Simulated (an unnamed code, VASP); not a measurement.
# BaF2 (Frankdicksonite) in two plane-wave programs

Aim: how closely do two programs agree when they are given the same cell, functional and k mesh? The cell is taken from a series of VASP runs on this material, whose earlier steps may have relaxed, scaled or displaced it; both programs get it as it stands.

Main program and level: unnamed code; plane waves, with VASP 6.6.1 beside it; relaxation of cell and atoms at r2SCAN.

## (1) Starting point

The structure is cubic, space group Fm-3m (No. 225). Conventional cell: a = 6.228 Å, b = 6.228 Å, c = 6.228 Å, α = 90.00°, β = 90.00°, γ = 90.00°. Nearest to Ba lie 8 F at 2.70 Å. F has 4 Ba at 2.70 Å nearest. Farther neighbours and most contacts between anions are not listed.

## (2) the unnamed code: relaxation of cell and atoms, r2SCAN

The unnamed code runs on its default PAW (the set named soft_2) files.

The relaxed volume is the usual yardstick between codes: its relative difference is about their pressure difference at one cell divided by the bulk modulus.

Contents of input.yaml:

```yaml
crystal:
  lattice:
    - [0.0, 3.1141658031, 3.1141658031]
    - [3.1141658031, 0.0, 3.1141658031]
    - [3.1141658031, 3.1141658031, 0.0]
  atoms:
    - { symbol: Ba, position: [0.0, 0.0, 0.0] }
    - { symbol: F, position: [0.75, 0.75, 0.75] }
    - { symbol: F, position: [0.25, 0.25, 0.25] }
hamiltonian:
  xc: r2scan
  pseudopotentials: { kind: paw }
kpoints:
  mp_grid: { grid: [6, 6, 6] }
scf:
  occupations: { method: gaussian, width: 0.03 }
relax:
  f_tol: 0.01
  max_steps: 60
  cell: { stress_tol: 0.05 }
output:
  forces: true
  stress: true
  write_density: true
  write_potential: true
  elf: true
  volumetric_format: npy
```

Launch:

```bash
$ dft run input.yaml --threads 4 --pin off --max-ram 9216MiB --backend cpu --events-out ev --progress --plain --runs-dir out
```

Numbers of over 12 decimals in the logs are rounded to 6 here.

Log:

```text
Engine: dft, aarch64-unknown-linux-gnu
Pseudopotentials: kind: paw
Pseudopotential: Ba, paw, valence charge 10, recommended cutoff 500 eV (meta_gga), Ba.paw
Pseudopotential: F, paw, valence charge 7, recommended cutoff 500 eV (meta_gga), F.paw
Functional definition: r2SCAN
  parameter k0 = 0.174
  parameter k1 = 0.065
  parameter a1 = 4.9479
  exchange = r2scan_x(k0 = k0, k1 = k1, a1 = a1)
  correlation = r2scan_c
Crystal: 3 atoms, lattice volume = 60.403 Å³
Basis set: ecut = 500 eV, 1471 PW (Γ), exchange–correlation on 144×144×144 points (64 copies of the dense FFT grid, shifted against one another)
Bands: 16, of which v1, the nominal top of the filled ones, is band 12 counted from 1 (11 counted from 0)
Symmetry: 48 space group operations
Space group: Fm-3m (ITA 225), of the structure as read, at distance tolerance 3.9e-5 Å
k-points: 16 of 216
Non-local potential: Ba, projectors of the file, l = 0: 3, l = 1: 2, l = 2: 2, l = 3: 2
Non-local potential: F, projectors of the file, l = 0: 2, l = 1: 2, l = 2: 1
PAW form: soft (Blöchl's): semilocal exchange-correlation on the pseudo side does not see the compensation charge
PAW frozen core: Ba, regenerated for the run's functional (the file was generated under x = pbe(κ = 0.804, μ = 0.219515), c = pbe(β = 0.066725))
PAW frozen core: F, regenerated for the run's functional (the file was generated under x = pbe(κ = 0.804, μ = 0.219515), c = pbe(β = 0.066725))
PAW one-centre angular grid: Ba, 302 points (default); XC on 160 Gauss nodes
PAW one-centre angular grid: F, 302 points (default); XC on 160 Gauss nodes
Initial density: superposition of atomic densities (neutral atoms: chi_scale 0, normalization atom), corrected by the library's trained network
Initial wavefunctions: pseudopotential atomic-orbital guess
Functional: x = r2scan, c = r2scan; τ floored in thin density (d = 2e-4 eV/Å³)
SCF iter   1: F=—  HF=-7590.635802 eV  |F-HF|=—  |Δ(HF+E_count)|=         —  Δρ=9.04e-3  dr2=5.31e-2  dr2_τ=6.18e-2  ethr=1.77e-3  ⟨swp⟩=7.8  Hψ=1789  notcnv=0
preconditioner: auto → none  [insulator: Δε(μ)=7.704 eV  Ē_g=17.835 eV  σ=0.030 eV  W_gap=1.00  n_scr=14 (ndim 8)  ℏωp=23.4 eV  f_vac=0.141  D(μ)=0.00/eV (n_scr^D=0)  ε∞_Penn≈2.7]
SCF iter   2: F=—  HF=-7590.721299 eV  |F-HF|=—  |Δ(HF+E_count)|=   8.55e-2  Δρ=6.62e-3  dr2=9.95e-3  dr2_τ=2.34e-3  ethr=2.21e-4  ⟨swp⟩=3.1  Hψ=685  notcnv=0
SCF iter   3: F=—  HF=-7590.718868 eV  |F-HF|=—  |Δ(HF+E_count)|=   2.43e-3  Δρ=1.65e-3  dr2=7.30e-4  dr2_τ=1.57e-4  ethr=4.14e-5  ⟨swp⟩=2.2  Hψ=464  notcnv=0
SCF iter   4: F=—  HF=-7590.718795 eV  |F-HF|=—  |Δ(HF+E_count)|=   7.22e-5  Δρ=3.51e-4  dr2=2.17e-5  dr2_τ=5.68e-6  ethr=3.04e-6  ⟨swp⟩=2.1  Hψ=455  notcnv=0
SCF iter   5: F=—  HF=-7590.718802 eV  |F-HF|=—  |Δ(HF+E_count)|=   6.98e-6  Δρ=2.71e-5  dr2=2.53e-7  dr2_τ=3.95e-8  ethr=9.06e-8  ⟨swp⟩=2.0  Hψ=446  notcnv=0
SCF iter   6: F=-7590.718803 eV  HF=-7590.718803 eV  |F-HF|=1.66e-9  |Δ(HF+E_count)|=   3.52e-7  Δρ=3.26e-6  dr2=3.76e-9  dr2_τ=4.57e-10  ethr=4.17e-10  ⟨swp⟩=7.9  Hψ=1526  notcnv=0
SCF 1 converged in 6 iterations: F = -7590.718803 eV  dr2 = 3.76e-9
  greatest PAW one-centre occupation: 0.949 electrons in one spin orbital (limit 2), on the Ba atom at site 0 (counted from 0), in its partial waves of l = 0
relax step   1: F+E_penalty+E_count = -7590.71880265 eV  Δ(F+E_penalty+E_count) = +0.000e0 eV  max|allowed force component| = 9.252e-18 eV/Å  Δτ_max = 0.0000 Å  P = -0.954 GPa  Ω = 60.403 Å³  (6 SCF iters, dr2 threshold 1.00e-7 eV, accepted)
[...]
relax step   2: F+E_penalty+E_count = -7590.71843736 eV  Δ(F+E_penalty+E_count) = +3.653e-4 eV  max|allowed force component| = 3.932e-17 eV/Å  Δτ_max = 0.0000 Å  P = +1.212 GPa  Ω = 58.296 Å³  energy of the carried Pulay correction = +8.440e-4 eV  (5 SCF iters, dr2 threshold 3.00e-7 eV, rejected (line search))
[...]
relax step   3: F+E_penalty+E_count = -7590.72213829 eV  Δ(F+E_penalty+E_count) = -3.336e-3 eV  max|allowed force component| = 6.206e-17 eV/Å  Δτ_max = 0.0000 Å  P = -0.036 GPa  Ω = 59.457 Å³  energy of the carried Pulay correction = +3.729e-4 eV  (7 SCF iters, accepted)
[...]
relax step   4: F+E_penalty+E_count = -7590.72171330 eV  Δ(F+E_penalty+E_count) = +4.250e-4 eV  max|allowed force component| = 6.206e-17 eV/Å  Δτ_max = 0.0000 Å  P = -0.026 GPa  Ω = 59.457 Å³  stress off target by 2.64e-2 GPa  SCF on the basis re-selected at this cell (its energy is not comparable with the rows above)  (6 SCF iters)
basis re-selected at this cell: Δ(F+E_penalty+E_count) = +4.250e-4 eV, ΔP = +0.010 GPa vs the last step (what re-selecting the basis moved, of the pressure what is left beyond the Pulay correction that the steps carried, after the strain that the cell walked since its last selection, with what the two solves' SCF thresholds leave and, on support functions, any second-order correction that the steps lacked; it is no measure of the basis error at this ecutwfc). The dense FFT grid was sized anew with the basis: this SCF ran on 32×32×32 points, the steps before it on 36×36×36, so part of this shift can come from that change (see relax.cell in the input reference). [rest of the remark cut]
SCF converged after 6 iterations
Free energy (F): -7590.721713 eV
Harris-Foulkes:  -7590.721713 eV  (|F-HF|=1.82e-11)
Internal energy: -7590.721713 eV  (E = F + TS)
E sigma→0 (E₀):  -7590.721713 eV
Fermi energy:    6.323505 eV
--- Per-component energies (eV) ---
  E_band       = -119.548026
  E_kinetic    = 587.052070
  E_local      = -1551.980854  (includes V_loc(G=0)·N_el)
  E_nonlocal   = 201.013155
  E_hartree    = 588.420966
  E_xc         = -317.990428
  E_vxc        = -383.562942  (∫ρ·V_xc dr)
  E_paw        = -5657.270421  (= ΣΔE_a)
  E_vpaw       = -173.604634  (= ΣTr[D̂ρ^β])
  E_aug_tail   = 0.002090  (compensation charges beyond the density's cutoff)
  E_vtau       = 24.690975  (kinetic-family band-sum trace: ∫τ·v_τ [+ j·A + Jᵃ·Aᵃ] dr)
  E_ewald      = -1439.975925
  E_core_change = 0.007633  (= ΣΔE_core)
  E_smearing   = -0.000000  (= −TS)
  E_closure    = 0.000000  (closes the sum)
  Σ components = -7590.721713   (vs F -7590.721713, Δ=0.00e0)
--- Forces (eV/Å), atoms counted from 1 ---
  atom   1  Ba    -0.00000000     0.00000000     0.00000000
  atom   2  F     -0.00000000    -0.00000000    -0.00000000
  atom   3  F      0.00000000     0.00000000     0.00000000
  max |Σ_I F_I| component: 1.16e-17 eV/Å
--- Stress (GPa, compression-positive) ---
       -0.026392       0.000000       0.000000
        0.000000      -0.026392       0.000000
        0.000000       0.000000      -0.026392
  P = ⅓ Tr σ = -0.0264 GPa (-0.264 kbar)
--- Band table (eV; the first three rows and the last of 16) ---
  k-point 0: bands = [... 8 lower, 1.1612, 2.5276, 2.5276, 2.5276, 10.0406, 12.6150, 12.6150, 14.9677]
  k-point 1: bands = [... 8 lower, 1.4344, 2.3626, 2.4978, 2.4978, 10.6189, 12.5752, 12.5752, 14.6151]
  k-point 2: bands = [... 8 lower, 1.9740, 2.1095, 2.4592, 2.4592, 11.6804, 12.5477, 12.5477, 13.7273]
  k-point 15: bands = [... 8 lower, 2.2776, 2.2975, 2.3082, 2.4237, 10.5739, 12.9389, 13.3792, 14.0872]
--- Relaxed structure (3 steps of the walk, 2 accepted, 1 SCFs on fresh bases) ---
  F+E_penalty+E_count = -7590.72171330 eV   max|allowed force component| = 6.206e-17 eV/Å   (the final SCF, on the basis selected at the relaxed cell)
  cell:  # Å, volume = 59.4565 Å³
    - [0, 3.097822, 3.097822]
    - [3.097822, 0, 3.097822]
    - [3.097822, 3.097822, 0]
  atoms:
    - { symbol: Ba, position: [0, 0, 0] }
    - { symbol: F, position: [0.750000, 0.750000, 0.750000] }
    - { symbol: F, position: [0.25, 0.25, 0.25] }
```

It took 3.4 s on 4 threads of Arm Neoverse V2, shared host; peak memory 0.53 GiB; 12 s of CPU time.

## (3) VASP: relaxation of cell and atoms, r2SCAN

The same cell, functional, mesh and smearing now go to VASP, with its own data sets and cutoff.

Lines of VASP's logs that name or quote its potential files are left out.

Contents of INCAR:

```
SYSTEM = BaF2
PREC = Accurate
ENCUT = 520
EDIFF = 1E-06
NELM = 100
ISMEAR = 0
SIGMA = 0.03
LREAL = .FALSE.
ALGO = Normal
METAGGA = R2SCAN
LASPH = .TRUE.
NBANDS = 18
LORBIT = 11
LWAVE = .FALSE.
LCHARG = .FALSE.
KPAR = 4
IBRION = 2
NSW = 50
ISIF = 3
EDIFFG = -0.006
```

Contents of POSCAR:

```
BaF2
1.0
    0.0000000000      3.1141658031      3.1141658031
    3.1141658031      0.0000000000      3.1141658031
    3.1141658031      3.1141658031      0.0000000000
Ba F
1 2
Direct
    0.0000000000      0.0000000000      0.0000000000
    0.7500000000      0.7500000000      0.7500000000
    0.2500000000      0.2500000000      0.2500000000
```

Contents of KPOINTS:

```
Automatic mesh
0
Gamma
6 6 6
0 0 0
```

The projector-augmented-wave data sets are Ba_sv and F (PBE family, release 64).

Launch:

```bash
$ mpirun -np 4 vasp_std
```

Log:

```text
[banner, memory and clock lines left out]
running    4 mpi-ranks, on    1 nodes
 distrk:  each k-point on    1 cores,    4 groups
 distr:  one band on    1 cores,    1 groups

 POSCAR found type information on POSCAR BaF
 POSCAR found :  2 types and       3 ions
|                                                                             |
|               ----> ADVICE to this user running VASP <----                  |
|                                                                             |
|     You enforced a specific xc type in the INCAR file but a different       |
|     [... a line on the potential file left out ...]
|     I HOPE YOU KNOW WHAT YOU ARE DOING!                                     |
|                                                                             |

 LDA part: xc-table for (None), standard interpolation
 POSCAR, INCAR and KPOINTS ok, starting setup
 FFT: planning ... GRIDC
 FFT: planning ... GRID_SOFT
 FFT: planning ... GRID
 WAVECAR not read
 entering main loop
       N       E                     dE             d eps       ncg     rms          rms(c)
DAV:   1     0.119004582377E+03    0.11900E+03   -0.13549E+04   576   0.128E+03
DAV:   2    -0.469001737838E+02   -0.16590E+03   -0.15999E+03   732   0.279E+02
DAV:   3    -0.541272282725E+02   -0.72271E+01   -0.72050E+01   730   0.608E+01
DAV:   4    -0.542088600821E+02   -0.81632E-01   -0.81583E-01   762   0.608E+00
DAV:   5    -0.542104109869E+02   -0.15509E-02   -0.15505E-02   690   0.623E-01    0.779E+00
DAV:   6    -0.449950585827E+02    0.92154E+01   -0.36575E+00   728   0.175E+01    0.325E+00
DAV:   7    -0.450475844599E+02   -0.52526E-01   -0.13312E+00   652   0.846E+00    0.250E+00
DAV:   8    -0.453045644502E+02   -0.25698E+00   -0.18836E+00   592   0.106E+01    0.353E+00
DAV:   9    -0.450714421356E+02    0.23312E+00   -0.73895E-01   596   0.628E+00    0.645E-01
DAV:  10    -0.450641216452E+02    0.73205E-02   -0.85763E-02   664   0.214E+00    0.270E-01
DAV:  11    -0.450641179288E+02    0.37165E-05   -0.40995E-03   598   0.466E-01    0.131E-01
DAV:  12    -0.450641592965E+02   -0.41368E-04   -0.28735E-04   630   0.151E-01    0.677E-02
DAV:  13    -0.450641028175E+02    0.56479E-04   -0.38615E-04   678   0.140E-01    0.170E-02
DAV:  14    -0.450641017254E+02    0.10921E-05   -0.86643E-06   618   0.239E-02    0.690E-03
DAV:  15    -0.450641011657E+02    0.55972E-06   -0.21850E-06   536   0.114E-02
   1 F= -.45064101E+02 E0= -.45064101E+02  d E =-.450641E+02
 curvature:   0.00 expect dE= 0.000E+00 dE for cont linesearch  0.000E+00
 trial: gam= 0.00000 g(F)=  0.295E-48 g(S)=  0.989E-06 ort = 0.000E+00 (trialstep = 0.100E+01)
 search vector abs. value=  0.989E-06
 reached required accuracy - stopping structural energy minimisation
```

OUTCAR, selected parts (step 3):

```text
ion  position               nearest neighbor table
   1  0.000  0.000  0.000-   2 2.70   3 2.70   2 2.70   2 2.70   3 2.70   2 2.70   3 2.70   3 2.70

  LATTYP: Found a face centered cubic cell.
 ALAT       =     6.2283316062

 Subroutine GETGRP returns: Found 48 space group operations
 (whereof 48 operations were pure point group operations)

The static configuration has the point symmetry O_h .

 Found     16 irreducible k-points:

   k-points           NKPTS =     16   k-points in BZ     NKDIM =     16   number of bands    NBANDS=     18

   dimension x,y,z NGX =    36 NGY =   36 NGZ =   36
   dimension x,y,z NGXF=    72 NGYF=   72 NGZF=   72

   ENCUT  =  520.0 eV  38.22 Ry    6.18 a.u.   8.19  8.19  8.19*2*pi/ulx,y,z

   NELECT =      24.0000    total number of electrons

 k-points in reciprocal lattice and weights: Automatic mesh
   0.00000000  0.00000000  0.00000000       0.005
   0.16666667  0.00000000  0.00000000       0.037
   0.33333333  0.00000000  0.00000000       0.037
   0.50000000  0.00000000  0.00000000       0.019
   0.16666667  0.16666667  0.00000000       0.028
   0.33333333  0.16666667  0.00000000       0.111
   0.50000000  0.16666667  0.00000000       0.111
  -0.33333333  0.16666667  0.00000000       0.111
  -0.16666667  0.16666667  0.00000000       0.056
[...]
-0.33333333  0.33333333  0.16666667       0.111
  -0.33333333  0.50000000  0.16666667       0.056

 average (electrostatic) potential at core
       1 -42.3287       2 -81.9666       3 -81.9666

 E-fermi :  -2.4517

 k-point     1 :       0.0000    0.0000    0.0000
  band No.  band energies     occupation
    ...
      8      -4.0796      2.00000
      9      -4.0796      2.00000
     10      -2.7182      2.00000
     11      -2.7182      2.00000
     12      -2.7182      2.00000
     13       4.6284      0.00000
     14       7.2022      0.00000
     15       7.2022      0.00000
     16       9.5076      0.00000
     17       9.5077      0.00000
    ...

 k-point     2 :       0.1667    0.0000    0.0000
  band No.  band energies     occupation
    ...
      8      -3.9715      2.00000
      9      -3.8116      2.00000
     10      -2.8892      2.00000
     11      -2.7528      2.00000
     12      -2.7528      2.00000
     13       5.2053      0.00000
     14       7.1737      0.00000
     15       7.1737      0.00000
     16       9.1880      0.00000
     17       9.5359      0.00000
    ...

 k-point     3 :       0.3333    0.0000    0.0000
  band No.  band energies     occupation
    ...
      8      -3.7725      2.00000
      9      -3.2777      2.00000
     10      -3.1561      2.00000
     11      -2.8002      2.00000
     12      -2.8002      2.00000
     13       6.3038      0.00000
     14       7.1471      0.00000
     15       7.1471      0.00000
     16       8.4242      0.00000
     17       9.6328      0.00000
    ...

  Total       -0.0045268     -0.0045268     -0.0045268     -0.0000000      0.0000000      0.0000000
  in kB       -0.1200738     -0.1200738     -0.1200738     -0.0000000      0.0000000      0.0000000
  external PRESSURE =      -0.1200738 kB  Pullay stress =       0.0000000 kB

  energy-cutoff  :      520.00
  volume of cell :       60.40
      direct lattice vectors                 reciprocal lattice vectors
     0.000000000  3.114165803  3.114165803    -0.160556641  0.160556641  0.160556641
     3.114165803  0.000000000  3.114165803     0.160556641 -0.160556641  0.160556641
     3.114165803  3.114165803  0.000000000     0.160556641  0.160556641 -0.160556641

 POSITION                                       TOTAL-FORCE (eV/Angst)
 -----------------------------------------------------------------------------------
      0.00000      0.00000      0.00000        -0.000000     -0.000000     -0.000000
      4.67125      4.67125      4.67125        -0.000000     -0.000000     -0.000000
      1.55708      1.55708      1.55708         0.000000      0.000000      0.000000
 -----------------------------------------------------------------------------------
    total drift:                                0.000000      0.000000      0.000000

  FREE ENERGIE OF THE ION-ELECTRON SYSTEM (eV)
  ---------------------------------------------------
  free  energy   TOTEN  =       -45.0641011657 eV

  energy  without entropy=      -45.0641011657  energy(sigma->0) =      -45.06410117

 reached required accuracy - stopping structural energy minimisation

 total charge
# of ion       s       p       d       tot
------------------------------------------
    1        2.008   5.661   0.202   7.871
    2        1.738   4.387   0.000   6.125
    3        1.738   4.387   0.000   6.125
--------------------------------------------------
tot          5.483  14.435   0.202  20.120

[... 3 further parts left out ...]
```

Harder data sets than Ba_sv exist (the GW ones), and pressures, volumes and forces can shift noticeably with them.

## (4) Comparison

Known differences besides the potentials themselves: VASP keeps PBE cores, the unnamed code makes them for the functional; both relaxations stop at a tolerance, which leaves soft axes loose, and VASP keeps its plane-wave basis; the cutoff is 500 eV in the unnamed code and 520 eV in VASP; the unnamed code adds a Pulay correction to the stress that steers its cell, VASP none. Total energies have different zeros and are not compared.

Both answers:

| quantity | unnamed code | VASP | difference |
| --- | --- | --- | --- |
| volume (Å³) | 59.46 | 60.40 | -1.57 % |
| edge a after relaxation, in the typed setting (Å) | 4.381 | 4.404 | -0.52 % |

The walks stopped with -0.03 GPa left in the unnamed code and -0.01 GPa in VASP; each walk ends within a tolerance, so the volume difference is uncertain by about these residues over the bulk modulus, most in soft cells.

A further unnamed-code single point at VASP's end cell gives -0.95 GPa where VASP has -0.01 GPa.

## (5) What came out

- difference in volume (relaxation of cell and atoms, r2SCAN): -1.6 %

The difference in volume is -1.6 % (relaxation of cell and atoms, r2SCAN), beyond the 1.2 % picked in this series as the mark of a large difference, as far as the stopping tolerances let one tell. A pressure difference of -0.94 GPa at VASP's end cell goes with -1.6 % of volume. Such differences can come from data sets, numerical settings and the points named under the comparisons, not from the functional's error against experiment.

[Lines on the potential files, build, host, timing and source positions are cut from VASP's logs without a mark.]

[Logs are printed without paths, hosts, clocks, repeated set-up lines and the standing remarks that a program may print on its own settings, such as how far it seeks lower states.]

[Hosts, paths, dates, database ids (printed as entryN), source tags and the programs' standing remarks are cut or masked in the printed files.]
